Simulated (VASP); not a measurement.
# Hf7AlO15 (a cell with a defect) in VASP: further runs

The runs below take Hf7AlO15 (a cell with a defect) through single point, with PBE, LDA.

All numbers are computed with VASP 6.6.1; they aren't measurements. Logs are shortened: lines on timing, memory, paths and dates and some standing lists are left out, and cuts for length are marked.

## 1. The cell of the first run

The cell holds a defect, 23 atoms: a = 7.192 Å, b = 7.352 Å, c = 7.330 Å, α = 58.66°, β = 60.82°, γ = 60.52°.

## 2. Single point, PBE

File INCAR:

```
ALGO = Normal
EDIFF = 1E-6
ENCUT = 520
GGA = PE
GGA_COMPAT = F
ISIF = 2
ISMEAR = -1
LASPH = T
LCHARG = T
LELF = T
LREAL = F
LVHAR = T
LWAVE = F
NBANDS = 98
NELECT = 162.0
NELM = 120
PREC = Accurate
SIGMA = 0.01
```

File KPOINTS:

```
Automatic mesh
0
Gamma
  1 1 1
  0.25 0.25 0.25
```

File POSCAR:

```
Hf7AlO15
1.0
    0.0000000000      5.0697034800      5.1017273300
    5.2943205200      0.0000000000      5.1017273300
    5.2943205200      5.0697034800      0.0000000000
Hf Al O
7 1 15
Direct
    0.2341737542      0.0026693623      0.0218818525
    0.2512976188      0.4784703126      0.9939059764
    0.7700870809      0.9932317753      0.5083531722
    0.2172972029      0.0221485615      0.5022139114
    0.7189164602      0.5050695736     -0.0086544075
    0.2471107709      0.4915125926      0.4731792844
    0.7349163245      0.9826911510      1.0266003076
    0.6966441635      0.4827224727      0.5811351042
    0.0262931252      0.3643759308      0.0189361472
    0.6115133178      0.7839646330      0.3790369225
    0.4011164680      0.4828919684      0.6594321461
    0.9048897364      1.0155904002      0.1526845421
    0.1509982863      0.3602709038      0.3423333277
    0.6491642760      0.8495657630      0.8717100770
    0.3432751944      0.6563166439      0.1155289564
    0.8444616756      0.1767845931      0.5947366974
    0.1153438561      0.8513994998      0.4243636457
    0.6147575186      0.3490713343      0.9109050829
    0.3774039788      0.0946937724      0.1274884690
    0.8748626961      0.5757326653      0.6329448177
    0.2941260292      0.1135570682      0.6847888166
    0.0661107971      0.8063838919      0.8601366686
    0.5920463585      0.3062205820      0.3366689044
```

Potentials or basis: VASP PAW PBE potentials, release 64 (Hf_pv, Al, O).

Run with:

```bash
$ cat potpaw_PBE.64/Hf_pv/POTCAR potpaw_PBE.64/Al/POTCAR potpaw_PBE.64/O/POTCAR > POTCAR
$ mpirun -np 1 vasp_std > vasp.out
```

OUTCAR:

```text
EDIFF = 1E-6
   ENCUT = 520
   GGA = PE
   ISIF = 2
   ISMEAR = -1
   LASPH = T
   LREAL = F
   NELECT = 162.0
   NELM = 120
   PREC = Accurate

 ion  position               nearest neighbor table
   1  0.234  0.003  0.022-  19 2.03  21 2.04  12 2.05  15 2.08   9 2.32  17 2.39  14 2.48   2 3.46
                             6 3.48   3 3.50   4 3.54   7 3.55   5 3.62   7 3.65   5 3.73   6 3.75
   2  0.251  0.478  0.994-  22 2.05   9 2.06  13 2.08  11 2.13  18 2.17  19 2.28  15 2.36   8 3.16
                             5 3.45   1 3.46   4 3.48   6 3.55   7 3.59   4 3.73   5 3.75   7 3.75
   3  0.770  0.993  0.508-  23 2.04  17 2.06  16 2.11  14 2.16  12 2.24  20 2.51  21 2.84   4 3.30
                             1 3.50   5 3.52   6 3.62   7 3.64   7 3.70   5 3.72   6 3.75   1 3.86
   4  0.217  0.022  0.502-  13 2.03  17 2.12  21 2.14  16 2.23  19 2.27  22 2.27  10 2.49   3 3.30
                             6 3.45   2 3.48   1 3.54   7 3.67   7 3.70   2 3.73   1 3.80
   5  0.719  0.505  0.991-   9 1.99  18 2.05  14 2.07  23 2.14  20 2.17  15 2.25  12 2.92   8 3.18
                             2 3.45   6 3.50   3 3.52   1 3.62   7 3.66   7 3.71   3 3.72   1 3.73
   6  0.247  0.492  0.473-  11 2.10  15 2.14  13 2.14  23 2.16  17 2.21  20 2.23  21 2.31   4 3.45
                             1 3.48   5 3.50   2 3.55   3 3.62   1 3.75   3 3.75   2 3.78   5 3.85
   7  0.735  0.983  0.027-  12 2.01  19 2.13  22 2.15  10 2.17  18 2.18  14 2.25  16 2.58   8 3.41
                             1 3.55   2 3.59   3 3.64   1 3.65   5 3.66   4 3.67   3 3.70   4 3.70
   8  0.697  0.483  0.581-  10 1.90  11 1.91  16 1.93  20 1.97  18 1.97   2 3.16   5 3.18   7 3.41

   9  0.026  0.364  0.019-   5 1.99   2 2.06   1 2.32
  10  0.612  0.784  0.379-   8 1.90   7 2.17   4 2.49
  11  0.401  0.483  0.659-   8 1.91   6 2.10   2 2.13
  12  0.905  0.016  0.153-   7 2.01   1 2.05   3 2.24   5 2.92
  13  0.151  0.360  0.342-   4 2.03   2 2.08   6 2.14
  14  0.649  0.850  0.872-   5 2.07   3 2.16   7 2.25   1 2.48
  15  0.343  0.656  0.116-   1 2.08   6 2.14   5 2.25   2 2.36
  16  0.844  0.177  0.595-   8 1.93   3 2.11   4 2.23   7 2.58
  17  0.115  0.851  0.424-   3 2.06   4 2.12   6 2.21   1 2.39
  18  0.615  0.349  0.911-   8 1.97   5 2.05   2 2.17   7 2.18
  19  0.377  0.095  0.127-   1 2.03   7 2.13   4 2.27   2 2.28
  20  0.875  0.576  0.633-   8 1.97   5 2.17   6 2.23   3 2.51
  21  0.294  0.114  0.685-   1 2.04   4 2.14   6 2.31   3 2.84
  22  0.066  0.806  0.860-   2 2.05   7 2.15   4 2.27
  23  0.592  0.306  0.337-   3 2.04   5 2.14   6 2.16

  LATTYP: Found a face centered orthorhombic cell.
 ALAT       =    10.1394069600
 B/A-ratio  =     1.0063167107
 C/A-ratio  =     1.0443057549

  Lattice vectors:

 A1 = (  -5.2943205200,   0.0000000000,  -5.1017273300)
 A2 = (  -5.2943205200,   5.0697034800,   0.0000000000)
 A3 = (   0.0000000000,   5.0697034800,  -5.1017273300)

Analysis of symmetry for initial positions (statically):
[... 160 lines left out ...]
   EFERMI =   0.00;   METHOD = LEGACY
   ISMEAR =    -1;   SIGMA  =   0.01  broadening in eV -4-tet -1-fermi 0-gaus
   EFERMI_NEDOS =   21; number of points for ismear=-14 and -15
   IALGO  =     38    algorithm
   IMIX   =      4    mixing-type and parameters
     AMIX     =   0.40;   BMIX     =  1.00
     AMIX_MAG =   1.60;   BMIX_MAG =  1.00
  volume/ion in A,a.u.               =      11.91        80.35
  Fermi-wavevector in a.u.,A,eV,Ry     =   1.374252  2.596960 25.695549  1.888570
  Thomas-Fermi vector in A             =   2.499696
   LORBIT       =      0    0 simple, 1 ext, 2 COOP (PROOUT), +10 PAW based schemes
   GGA     = PE    functional components
   LHFCALC =     F    Hartree Fock is set to
   AEXX    =    0.0000 exact exchange contribution
   IVDW    =     0    specifies the selected vdW correction
   LEPSILON=     F    determine dielectric tensor
   LRPA    =     F    only Hartree local field effects (RPA)
 non-spin polarized calculation
  energy-cutoff  :      520.00
  volume of cell :      273.87
 maximum number of plane-waves:      7389
 NGX is ok and might be reduce to    54
   NGX = 27   NGY = 27   NGZ = 27

 number of electron     162.0000003 magnetization

 Free energy of the ion-electron system (eV)
  ---------------------------------------------------
  ext. energy  EPLUGINS =         0.00000000
  ---------------------------------------------------
  free energy    TOTEN  =      -229.18058656 eV

  energy without entropy =     -229.18058656  energy(sigma->0) =     -229.18058656

 E-fermi :   3.4196     XC(G=0): -11.1262

 val. band max:        3.1329914130   @ k =   0.0000  -0.0000  -0.2500
 cond. band min:       6.9140474907   @ k =   0.0000  -0.0000  -0.2500
 fundamental gap:      3.7810560777
 Fermi energy:         3.4196259437

 k-point     1 :       0.2500    0.2500    0.2500
  band No.  band energies     occupation
      1     -26.8667      2.00000
      2     -26.6843      2.00000
      3     -26.6689      2.00000
      4     -26.6432      2.00000
      5     -26.5983      2.00000
      6     -26.5829      2.00000
[... 373 lines left out ...]
     92       8.6365      0.00000
     93       8.6910      0.00000
 [bands above 93 left out]

------------------------ aborting loop because EDIFF is reached ----------------------------------------

  FORCE on cell =-STRESS in cart. coord.  units (eV):
  Direction    XX          YY          ZZ          XY          YZ          ZX
  --------------------------------------------------------------------------------------
  -------------------------------------------------------------------------------------
  Total      -26.4927908    -12.8279800    -11.7043369      3.5210255      6.4123529      2.1569097
  in kB     -154.9880682    -75.0462211    -68.4726870     20.5986959     37.5135332     12.6183485
  external PRESSURE =     -99.5023254 kB  Pullay stress =       0.0000000 kB

 VOLUME and BASIS-vectors are now :
 -----------------------------------------------------------------------------
  energy-cutoff  :      520.00
  volume of cell :      273.87
      direct lattice vectors                 reciprocal lattice vectors
     0.000000000  5.069703480  5.101727330    -0.094440825  0.098625097  0.098006022
     5.294320520  0.000000000  5.101727330     0.094440825 -0.098625097  0.098006022
     5.294320520  5.069703480  0.000000000     0.094440825  0.098625097 -0.098006022

 POSITION                                       TOTAL-FORCE (eV/Angst)
 -----------------------------------------------------------------------------------
      0.12998      1.29813      1.20831         0.151374      0.025772      0.124138
      7.79523      6.31281      3.72308        -0.176220     -0.020032     -0.090452
      7.94987      6.48131      8.99597        -0.008706     -0.114317      0.049958
      2.77614      3.64771      1.22159         0.019206     -0.330787      0.031780
      7.92250      8.67052      6.24444        -0.133598      0.043442     -0.200750
      5.10739      3.65166      3.76826        -0.096674     -0.063193      0.026103
[... 15 lines left out ...]
      8.82309      4.69580      4.45123         0.041915      0.101069      0.081746
      3.40366      4.70831      4.58271         0.039689     -0.035268      0.148814
 -----------------------------------------------------------------------------------
    total drift:                               -0.000150     -0.000118      0.000245

  FREE ENERGIE OF THE ION-ELECTRON SYSTEM (eV)
  ---------------------------------------------------
  free  energy   TOTEN  =      -229.1805865642 eV

  energy  without entropy=     -229.1805865642  energy(sigma->0) =     -229.18058656
```

OSZICAR:

```text
N       E                     dE             d eps       ncg     rms          rms(c)
DAV:   1     0.109879952024E+04    0.10988E+04   -0.91533E+04   784   0.164E+03
DAV:   2    -0.188043808916E+03   -0.12868E+04   -0.12421E+04   968   0.424E+02
DAV:   3    -0.269195172832E+03   -0.81151E+02   -0.80718E+02   872   0.973E+01
DAV:   4    -0.270710142269E+03   -0.15150E+01   -0.15099E+01   944   0.141E+01
DAV:   5    -0.270741529740E+03   -0.31387E-01   -0.31362E-01   904   0.187E+00    0.130E+02
DAV:   6    -0.229802586523E+03    0.40939E+02   -0.22136E+02   896   0.439E+01    0.110E+02
DAV:   7    -0.229298126179E+03    0.50446E+00   -0.12892E+01   928   0.129E+01    0.687E+01
DAV:   8    -0.229265384681E+03    0.32741E-01   -0.15331E+00   976   0.499E+00    0.156E+01
DAV:   9    -0.229179310415E+03    0.86074E-01   -0.35364E-01   896   0.252E+00    0.491E+00
DAV:  10    -0.229181144657E+03   -0.18342E-02   -0.69034E-02   944   0.926E-01    0.465E-01
DAV:  11    -0.229179787919E+03    0.13567E-02   -0.14012E-02   960   0.549E-01    0.599E-01
DAV:  12    -0.229180478141E+03   -0.69022E-03   -0.42347E-03   888   0.221E-01    0.236E-01
DAV:  13    -0.229180520373E+03   -0.42233E-04   -0.73186E-04   920   0.992E-02    0.199E-01
DAV:  14    -0.229180575539E+03   -0.55166E-04   -0.99841E-05   912   0.389E-02    0.421E-02
DAV:  15    -0.229180584025E+03   -0.84858E-05   -0.43793E-05   984   0.259E-02    0.199E-02
DAV:  16    -0.229180586022E+03   -0.19969E-05   -0.57866E-06   808   0.860E-03    0.114E-02
DAV:  17    -0.229180586564E+03   -0.54211E-06   -0.98006E-07   584   0.410E-03
   1 F= -.22918059E+03 E0= -.22918059E+03  d E =-.822040E-13
```

stdout:

```text
POSCAR found type information on POSCAR HfAlO
 POSCAR found :  3 types and      23 ions
 scaLAPACK will be used
 -----------------------------------------------------------------------------
|                                                                             |
|                                                                             |
|     You have a (more or less) 'large supercell' and for larger cells it     |
|     might be more efficient to use real-space projection operators.         |
|     Therefore, try LREAL= Auto in the INCAR file.                           |
|     Mind: For very accurate calculation, you might also keep the            |
|     reciprocal projection scheme (i.e. LREAL=.FALSE.).                      |
|                                                                             |
 -----------------------------------------------------------------------------

 LDA part: xc-table for (Slater+PW92), standard interpolation
 POSCAR, INCAR and KPOINTS ok, starting setup
 FFT: planning ... GRIDC
 FFT: planning ... GRID_SOFT
 FFT: planning ... GRID
 WAVECAR not read
 entering main loop
 the old and the new charge density differ
 old charge density:   163.00000 new  162.00000
    0.130E+02
```

It took 4.1 min on 1 thread of Intel Xeon 8481C, shared host; peak memory 0.46 GiB.

What came out:

| Property | Result |
| --- | --- |
| Free energy | -229.1806 eV |
| Largest force | 0.333 eV/Å |

Forces in eV/Å, atoms in the order of the input:
```
Hf   0.151  0.026  0.124
Hf  -0.176 -0.020 -0.090
Hf  -0.009 -0.114  0.050
Hf   0.019 -0.331  0.032
Hf  -0.134  0.043 -0.201
Hf  -0.097 -0.063  0.026
Hf   0.205 -0.143 -0.137
Al  -0.012  0.003 -0.034
O    0.135 -0.041  0.106
O   -0.002 -0.102  0.131
O   -0.042 -0.016 -0.216
O   -0.122  0.066 -0.014
O   -0.159  0.176 -0.053
O   -0.035  0.110 -0.010
O    0.053 -0.030  0.035
O   -0.118  0.115  0.017
O   -0.001  0.078 -0.004
O    0.158 -0.008  0.015
O   -0.039 -0.003  0.081
O    0.066  0.105  0.077
O    0.076  0.084 -0.166
O    0.042  0.101  0.082
O    0.040 -0.035  0.149
```

Levels at points of the mesh, in eV from the Fermi level:
```tsv
k point	band 77	band 78	band 79	band 80	band 81	band 82	band 83	band 84	band 85	band 86
(0.25, 0.25, 0.25)	-0.93	-0.85	-0.63	-0.52	-0.34	3.59	4.02	4.15	4.36	4.61
```

Caveat: the cell carries a net charge on a neutralising background, which shifts energy and pressure; the cell is charged against a uniform background, so pressure and absolute levels hang on convention; spin-orbit coupling is left out, which moves the levels of the heavy elements.

## 3. Single point, LDA

File INCAR:

```
SYSTEM = Hf7AlO15
ALGO = Normal
EDIFF = 1E-6
ENCUT = 520
GGA_COMPAT = .FALSE.
ISIF = 2
ISMEAR = -1
LASPH = .TRUE.
LCHARG = .TRUE.
LELF = .TRUE.
LREAL = .FALSE.
LVHAR = .TRUE.
LWAVE = .FALSE.
NBANDS = 98
NELECT = 162.0
NELM = 120
PREC = Accurate
SIGMA = 0.01
```

KPOINTS is that of step 2.

File POSCAR:

```
Hf7AlO15
1.0
    0.0000000000      5.0697034800      5.1017273300
    5.2943205200      0.0000000000      5.1017273300
    5.2943205200      5.0697034800      0.0000000000
Hf Al O
7 1 15
Direct
    0.2292891800      0.0030791900      0.0294562700
    0.2668406900      0.4773901800      0.9959894900
    0.7692603500      0.9739466700      0.5054261300
    0.1800441900      0.0426019000      0.5191546200
    0.7108391700      0.5277076800      0.0037598100
    0.2778078700      0.4765310700      0.4808857300
    0.7438517500      0.9857379100      0.9978881100
    0.7316256900      0.4918065100      0.5092356400
    0.0538762700      0.3656814500     -0.0374685400
    0.7265265500      0.6541973700      0.2195957500
    0.4259948100      0.5035354400      0.6469954000
    0.9036216500      0.9845446500      0.1683423100
    0.1068466600      0.3883269600      0.3613508100
    0.6163426300      0.8838283400      0.8601845200
    0.3389680800      0.6508619100      0.1276975400
    0.8360460400      0.1676716000      0.6165214000
    0.1054298800      0.8355352600      0.4473613000
    0.6089286300      0.3307469400      0.9594726400
    0.3691168500      0.0749582600      0.1715451700
    0.7527481400      0.6551051300      0.6208943000
    0.2797646600      0.1267042300      0.6853360700
    0.0861510900      0.8087070700      0.8502602100
    0.5958293800      0.3003680400      0.3471479000
```

Potentials or basis: VASP PAW LDA potentials, release 64 (Hf_pv, Al, O).

Run with:

```bash
$ cat potpaw_LDA.64/Hf_pv/POTCAR potpaw_LDA.64/Al/POTCAR potpaw_LDA.64/O/POTCAR > POTCAR
$ mpirun -np 1 vasp_std > vasp.out
```

Wall time 2 min (1 thread of Intel Xeon 8481C, shared host); peak memory 0.36 GiB.

The run converged. Its results:

| Quantity | Value |
| --- | --- |
| Free energy | -248.8515 eV |
| Largest force | 0.523 eV/Å |

Forces on the atoms (eV/Å):
```
Hf  -0.088  0.087  0.064
Hf  -0.141  0.017  0.144
Hf  -0.014  0.189  0.021
Hf   0.323 -0.391 -0.128
Hf   0.207 -0.112 -0.298
Hf  -0.441  0.118  0.245
Hf  -0.151 -0.120 -0.079
Al  -0.022 -0.016 -0.066
O    0.127  0.058 -0.051
O   -0.102 -0.292  0.203
O    0.005 -0.073 -0.257
O   -0.003  0.062  0.023
O   -0.368  0.256 -0.092
O   -0.156  0.186 -0.051
O    0.127  0.176  0.155
O   -0.184  0.313 -0.043
O    0.150 -0.158  0.025
O    0.139  0.044 -0.110
O    0.034 -0.255 -0.008
O    0.265  0.120  0.276
O    0.154 -0.095 -0.102
O    0.047 -0.014  0.091
O    0.092 -0.100  0.038
```

Levels at points of the mesh, in eV from the Fermi level:
```csv
k point,band 78,band 79,band 80,band 81,band 82,band 83,band 84,band 85
"(0.25, 0.25, 0.25)",-1.01,-0.75,-0.54,-0.33,3.24,3.52,3.90,3.97
```

Caveat: the cell carries a net charge on a neutralising background, which shifts energy and pressure; the cell is charged against a uniform background, so pressure and absolute levels hang on convention; spin-orbit coupling is left out, which moves the levels of the heavy elements.

## 4. Single point, LDA

File INCAR:

```
SYSTEM = Hf7AlO15
  PREC = Accurate
  ENCUT = 520
  EDIFF = 1E-6
  ISMEAR = -1
  SIGMA = 0.01
  LREAL = .False.
  LASPH = .True.
  NELM = 120
  ALGO = Normal
  ISIF = 2
  LWAVE = .False.
  LCHARG = .True.
  LELF = .True.
  LVHAR = .True.
  NBANDS = 98
  NELECT = 162.0
  GGA_COMPAT = .False.
```

KPOINTS is that of step 3.

File POSCAR:

```
Hf7AlO15
1.0
    0.0000000000      5.0697034800      5.1017273300
    5.2943205200      0.0000000000      5.1017273300
    5.2943205200      5.0697034800      0.0000000000
Hf Al O
7 1 15
Direct
    0.2277639800      0.0039126400      0.0321318200
    0.2491124500      0.4851828900      0.9945393600
    0.7553112700      0.9701318700      0.4899845700
    0.2252248500      0.0181083700      0.5044490500
    0.7229483100      0.5079727600     -0.0027423800
    0.2524384000      0.4852418900      0.4782654300
    0.7514136100      1.0230959500      0.9475383100
    0.6865265900      0.4956946800      0.6055806600
    0.0308383000      0.3516129300      0.0380890900
    0.5622118700      0.8117471700      0.5073470800
    0.4067755900      0.4853342500      0.6547862700
    0.8986686500      0.9941901300      0.1463867200
    0.1732538700      0.3540412900      0.3326871900
    0.6624194900      0.8513607100      0.8550102200
    0.3517566100      0.6599496500      0.1217828900
    0.8445908500      0.1986506200      0.6121417300
    0.1000408200      0.8682094000      0.4226848600
    0.6006691500      0.3686693800      0.9199048800
    0.4107148300      0.0582320100      0.1391048500
    0.8988232900      0.5502364100      0.6446865300
    0.2684101600      0.1362571800      0.6999138500
    0.0753571600      0.8035035500      0.8514477200
    0.6025932800      0.2997605600      0.3378680500
```

Run with:

```bash
$ cat potpaw_LDA.64/Hf_pv/POTCAR potpaw_LDA.64/Al/POTCAR potpaw_LDA.64/O/POTCAR > POTCAR
$ mpirun -np 1 vasp_std > vasp.out
```

Wall time 3.6 min (1 thread of Intel Xeon (Emerald Rapids), shared host); peak memory 0.36 GiB.

It converged, with:

```
Free energy   : -249.4611 eV
Largest force : 0.480 eV/Å
```

Forces in eV/Å, atoms in the order of the input:
```
Hf   0.114  0.116  0.040
Hf  -0.242  0.020 -0.137
Hf  -0.197 -0.145  0.005
Hf   0.058 -0.245  0.203
Hf  -0.296 -0.126 -0.307
Hf  -0.205  0.030 -0.050
Hf  -0.007 -0.270  0.258
Al   0.138  0.089 -0.103
O    0.086 -0.113  0.205
O    0.340  0.016  0.165
O    0.040 -0.072 -0.294
O    0.077  0.032  0.087
O   -0.290  0.322  0.003
O   -0.107  0.246  0.056
O    0.128  0.028  0.041
O    0.089  0.424 -0.206
O    0.037 -0.153 -0.077
O    0.132 -0.013  0.052
O   -0.058 -0.254 -0.057
O    0.151  0.019  0.117
O    0.071  0.043 -0.164
O   -0.013  0.029  0.105
O   -0.045 -0.024  0.057
```

Levels at points of the mesh, in eV from the Fermi level:
```csv
k point,band 79,band 80,band 81,band 82,band 83,band 84
"(0.25, 0.25, 0.25)",-0.69,-0.49,-0.32,3.30,3.94,4.28
```

Caveat: the cell carries a net charge on a neutralising background, which shifts energy and pressure; the cell is charged against a uniform background, so pressure and absolute levels hang on convention; spin-orbit coupling is left out, which moves the levels of the heavy elements.
